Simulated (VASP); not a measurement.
# Ta2O5 (Pmm2) in VASP: single point with PBEsol

Aim: the single point of Ta2O5 with PBEsol.

Everything below comes from runs of VASP 6.6.1. Logs are shortened: lines on timing, memory, paths and dates and some standing lists are left out, and cuts for length are marked.

## (1) The cell of the first run

It takes space group Pmm2 (No. 25, orthorhombic). The conventional cell has a = 3.670 Å, b = 3.859 Å, c = 6.433 Å, α = 90.00°, β = 90.00°, γ = 90.00°. Within 2.6 Å of Ta (site symmetry mm2) lie 6 O at 1.93 to 2.17 Å. Ta (site symmetry mm2) has 6 O at 1.84 to 2.08 Å within 2.4 Å. O (site symmetry mm2) has 2 Ta at 1.93 Å within 2.6 Å. Within 3.0 Å of O (site symmetry mm2) lie 3 Ta at 2.05 to 2.17 Å and 9 O at 2.31 to 2.90 Å. Within 2.7 Å of O (site symmetry mm2) lie 2 Ta at 1.93 Å and 4 O at 2.66 Å. O (site symmetry mm2) has 2 Ta at 1.84 Å within 2.4 Å. O (site symmetry mm2) has 3 Ta at 2.08 to 2.16 Å and 9 O at 2.31 to 2.90 Å within 2.9 Å.

## (2) Single point, PBEsol (atoms displaced along a vibrational mode)

INCAR

```
PREC     = Accurate       # precision mode
ENCUT    = 520            # plane-wave cutoff, eV
EDIFF    = 1E-6           # SCF threshold, eV
ISMEAR   = 0              # smearing method
SIGMA    = 0.03           # smearing width, eV
LREAL    = F              # projectors in reciprocal space
LASPH    = T              # aspherical terms in the spheres
NELM     = 80             # most SCF steps
ALGO     = Normal         # electronic algorithm
ISIF     = 2              # what is computed and relaxed
LWAVE    = F              # write WAVECAR
LCHARG   = F              # write CHGCAR
GGA      = PS             # functional
NBANDS   = 35             # bands
```

KPOINTS

```
Automatic mesh
0
Gamma
  10 10 6
```

POSCAR

```
Ta2O5
1.0
    3.6699850903      0.0000000000      0.0000000000
    0.0000000000      3.8590866944      0.0000000000
    0.0000000000      0.0000000000      6.4334823743
Ta O
2 5
Direct
    0.5000000000      0.0000000000      0.4994553024
    0.0000000000      0.0000000000     -0.0006035074
    0.5000000000      0.5000000000      0.5008273385
    0.0000000000      0.0000000000      0.6808441171
    0.0000000000      0.5000000000     -0.0011327499
    0.5000000000      0.0000000000      0.0101033929
    0.0000000000      0.0000000000      0.3223440419
```

Potentials or basis: VASP PAW PBE potentials, release 64 (Ta_pv, O).

Started as:

```sh
$ cat potpaw_PBE.64/Ta_pv/POTCAR potpaw_PBE.64/O/POTCAR > POTCAR
$ mpirun -np 1 vasp_std > vasp.out
```

OUTCAR:

```text
PREC = Accurate
   ENCUT = 520
   EDIFF = 1E-6
   ISMEAR = 0
   LREAL = F
   LASPH = T
   NELM = 80
   ISIF = 2
   GGA = PS

 ion  position               nearest neighbor table
   1  0.500  0.000  0.499-   3 1.93   3 1.93   7 2.16   7 2.16   4 2.17   4 2.17
   2  0.000  0.000  0.999-   6 1.84   6 1.84   5 1.93   5 1.93   4 2.05   7 2.08
   3  0.500  0.500  0.501-   1 1.93   1 1.93
   4  0.000  0.000  0.681-   2 2.05   1 2.17   1 2.17
   5  0.000  0.500  0.999-   2 1.93   2 1.93
   6  0.500  0.000  0.010-   2 1.84   2 1.84
   7  0.000  0.000  0.322-   2 2.08   1 2.16   1 2.16

  LATTYP: Found a simple orthorhombic cell.
 ALAT       =     3.6699850903
 B/A-ratio  =     1.0515265320
 C/A-ratio  =     1.7529995943

  Lattice vectors:

 A1 = (   3.6699850903,   0.0000000000,   0.0000000000)
 A2 = (   0.0000000000,   3.8590866944,   0.0000000000)
 A3 = (   0.0000000000,   0.0000000000,   6.4334823743)

Analysis of symmetry for initial positions (statically):
=====================================================================
 Subroutine PRICEL returns:
 Original cell was already a primitive cell.

 Routine SETGRP: Setting up the symmetry group for a
 simple orthorhombic supercell.

 Subroutine GETGRP returns: Found  4 space group operations
 (whereof  4 operations were pure point group operations)
 out of a pool of  8 trial point group operations.

The static configuration has the point symmetry C_2v.

Analysis of symmetry for dynamics (positions and initial velocities):
=====================================================================
 Subroutine PRICEL returns:
 Original cell was already a primitive cell.

 Routine SETGRP: Setting up the symmetry group for a
 simple orthorhombic supercell.

 Subroutine GETGRP returns: Found  4 space group operations
 (whereof  4 operations were pure point group operations)
 out of a pool of  8 trial point group operations.

The dynamic configuration has the point symmetry C_2v.

 Subroutine INISYM returns: Found  4 space group operations
 (whereof  4 operations are pure point group operations),
 and found     1 'primitive' translations

----------------------------------------------------------------------------------------

                                     Primitive cell

[... 101 lines left out ...]
   LREAL  =      F    real-space projection
   EDIFFG = 0.1E-04   stopping-criterion for IOM
   NSW    =      0    number of steps for IOM
   IBRION =     -1    ionic relax: 0-MD 1-quasi-New 2-CG
   NFREE  =      0    steps in history (QN), initial steepest desc. (CG)
   ISIF   =      2    stress and relaxation
   ISYM   =      2    0-nonsym 1-usesym 2-fastsym
   POTIM  = 0.5000    time-step for ionic-motion
   TEBEG  =    0.0;   TEEND  =   0.0 temperature during run
   PSTRESS=    0.0 pullay stress
   NELECT =      52.0000    total number of electrons
   NUPDOWN=      -1.0000    fix difference up-down
   EMIN   =  10.00;   EMAX   =-10.00  energy-range for DOS
   EFERMI =   0.00;   METHOD = LEGACY
   ISMEAR =     0;   SIGMA  =   0.03  broadening in eV -4-tet -1-fermi 0-gaus
   EFERMI_NEDOS =   21; number of points for ismear=-14 and -15
   IALGO  =     38    algorithm
   IMIX   =      4    mixing-type and parameters
     AMIX     =   0.40;   BMIX     =  1.00
     AMIX_MAG =   1.60;   BMIX_MAG =  1.00
  volume/ion in A,a.u.               =      13.02        87.84
  Fermi-wavevector in a.u.,A,eV,Ry     =   1.357931  2.566117 25.088816  1.843976
  Thomas-Fermi vector in A             =   2.484807
   LORBIT       =      0    0 simple, 1 ext, 2 COOP (PROOUT), +10 PAW based schemes
   GGA     = PS    functional components
   LHFCALC =     F    Hartree Fock is set to
   AEXX    =    0.0000 exact exchange contribution
   IVDW    =     0    specifies the selected vdW correction
   LEPSILON=     F    determine dielectric tensor
   LRPA    =     F    only Hartree local field effects (RPA)
 non-spin polarized calculation
 Gauss-broadening in eV      SIGMA  =   0.03
  energy-cutoff  :      520.00
  volume of cell :       91.12
 maximum number of plane-waves:      2486
 NGX is ok and might be reduce to    28
   NGX = 13   NGY = 15   NGZ = 23

 number of electron      52.0000006 magnetization

 Free energy of the ion-electron system (eV)
  ---------------------------------------------------
  ext. energy  EPLUGINS =         0.00000000
  ---------------------------------------------------
  free energy    TOTEN  =       -68.89793612 eV

  energy without entropy =      -68.89793612  energy(sigma->0) =      -68.89793612

 E-fermi :   2.4068     XC(G=0): -10.6694

 val. band max:        2.2837097308   @ k =   0.5000   0.5000   0.0000
 cond. band min:       2.5716344820   @ k =   0.5000   0.0000   0.0000
 fundamental gap:      0.2879247512
 Fermi energy:         2.4068132244

 k-point     1 :       0.0000    0.0000    0.0000
  band No.  band energies     occupation
      1     -34.3749      2.00000
      2     -34.0847      2.00000
      3     -33.9696      2.00000
      4     -32.1940      2.00000
      5     -32.0516      2.00000
      6     -31.8206      2.00000
[... 901 lines left out ...]
     34      10.0691      0.00000
     35      10.3552      0.00000

 [... further k-points ...]

------------------------ aborting loop because EDIFF is reached ----------------------------------------

  FORCE on cell =-STRESS in cart. coord.  units (eV):
  Direction    XX          YY          ZZ          XY          YZ          ZX
  --------------------------------------------------------------------------------------
  -------------------------------------------------------------------------------------
  Total        0.2915383      0.6902536      0.1978571      0.0000000      0.0000000      0.0000000
  in kB        5.1263849     12.1373620      3.4791028      0.0000000      0.0000000      0.0000000
  external PRESSURE =       6.9142832 kB  Pullay stress =       0.0000000 kB

 VOLUME and BASIS-vectors are now :
 -----------------------------------------------------------------------------
  energy-cutoff  :      520.00
  volume of cell :       91.12
      direct lattice vectors                 reciprocal lattice vectors
     3.669985090  0.000000000  0.000000000     0.272480671  0.000000000  0.000000000
     0.000000000  3.859086694  0.000000000     0.000000000  0.259128669  0.000000000
     0.000000000  0.000000000  6.433482374     0.000000000  0.000000000  0.155436814

 POSITION                                       TOTAL-FORCE (eV/Angst)
 -----------------------------------------------------------------------------------
      1.83499      0.00000      3.21324         0.000000      0.000000     -0.363838
      0.00000      0.00000      6.42960         0.000000      0.000000     -0.369060
      1.83499      1.92954      3.22206         0.000000      0.000000      0.049628
      0.00000      0.00000      4.38020         0.000000      0.000000      0.075596
      0.00000      1.92954      6.42619         0.000000      0.000000     -0.066439
      1.83499      0.00000      0.06500         0.000000      0.000000      0.572231
      0.00000      0.00000      2.07379         0.000000      0.000000      0.101883
 -----------------------------------------------------------------------------------
    total drift:                                0.000000     -0.000000      0.000158

  FREE ENERGIE OF THE ION-ELECTRON SYSTEM (eV)
  ---------------------------------------------------
  free  energy   TOTEN  =       -68.8979361214 eV

  energy  without entropy=      -68.8979361214  energy(sigma->0) =      -68.89793612
```

OSZICAR:

```text
N       E                     dE             d eps       ncg     rms          rms(c)
DAV:   1     0.456311756303E+03    0.45631E+03   -0.29064E+04 10080   0.148E+03
DAV:   2    -0.520195201597E+02   -0.50833E+03   -0.49228E+03 12415   0.414E+02
DAV:   3    -0.834324487848E+02   -0.31413E+02   -0.31239E+02 12007   0.105E+02
DAV:   4    -0.838240412274E+02   -0.39159E+00   -0.39101E+00 12279   0.129E+01
DAV:   5    -0.838291941999E+02   -0.51530E-02   -0.51519E-02 11949   0.143E+00    0.487E+01
DAV:   6    -0.695552626258E+02    0.14274E+02   -0.61044E+01 11661   0.486E+01    0.185E+01
DAV:   7    -0.690814062395E+02    0.47386E+00   -0.40140E+00 11933   0.120E+01    0.121E+01
DAV:   8    -0.689322886209E+02    0.14912E+00   -0.67132E-01 11612   0.614E+00    0.196E+00
DAV:   9    -0.689013359052E+02    0.30953E-01   -0.80662E-02 11308   0.196E+00    0.667E-01
DAV:  10    -0.688976528407E+02    0.36831E-02   -0.15611E-02 11575   0.804E-01    0.326E-01
DAV:  11    -0.688978855600E+02   -0.23272E-03   -0.16324E-03 12037   0.254E-01    0.101E-01
DAV:  12    -0.688979196561E+02   -0.34096E-04   -0.15676E-04 12986   0.976E-02    0.552E-02
DAV:  13    -0.688979345163E+02   -0.14860E-04   -0.47387E-05 10825   0.436E-02    0.131E-02
DAV:  14    -0.688979359124E+02   -0.13961E-05   -0.68308E-06 11382   0.185E-02    0.436E-03
DAV:  15    -0.688979361214E+02   -0.20908E-06   -0.12719E-06  8618   0.777E-03
   1 F= -.68897936E+02 E0= -.68897936E+02  d E =-.775122E-11
```

It took 9.6 min on 1 thread of Oxide Virtual Turin-like, shared host; peak memory 0.41 GiB.

Results:

| Property | Result |
| --- | --- |
| Free energy | -68.8979 eV |
| Pressure | 0.7 GPa |
| Largest force | 0.572 eV/Å |
| Band gap on the k mesh | 0.29 eV (least direct gap 0.49 eV) |

Forces on the atoms (eV/Å):
```
Ta   0.000  0.000 -0.364
Ta   0.000  0.000 -0.369
O    0.000  0.000  0.050
O    0.000  0.000  0.076
O    0.000  0.000 -0.066
O    0.000  0.000  0.572
O    0.000  0.000  0.102
```

Levels at points of the mesh, in eV from the valence-band top:
```csv
k point,band 24,band 25,band 26,band 27,band 28,band 29
"(0.00, 0.00, 0.00)",-1.03,-0.87,-0.76,0.39,0.85,1.22
"(0.50, 0.00, 0.00)",-1.69,-1.29,-1.28,0.29,0.42,2.39
"(0.00, 0.50, 0.00)",-1.73,-1.43,-0.87,0.64,2.20,3.92
"(0.50, 0.50, 0.00)",-1.59,-1.02,0.00,0.49,3.47,3.54
"(0.00, 0.00, 0.50)",-1.42,-0.89,-0.75,0.86,1.09,1.52
"(0.50, 0.00, 0.50)",-1.61,-1.32,-1.11,0.34,0.79,1.47
"(0.00, 0.50, 0.50)",-1.75,-1.65,-1.55,1.29,2.82,3.92
"(0.50, 0.50, 0.50)",-2.38,-0.93,0.00,0.88,3.25,3.57
```

Caveat: the cell differs from its parent crystal (atoms displaced along a vibrational mode); the PAW data sets were made with another functional, which shifts forces and pressure a little; spin-orbit coupling is left out, which moves the levels of the heavy elements.
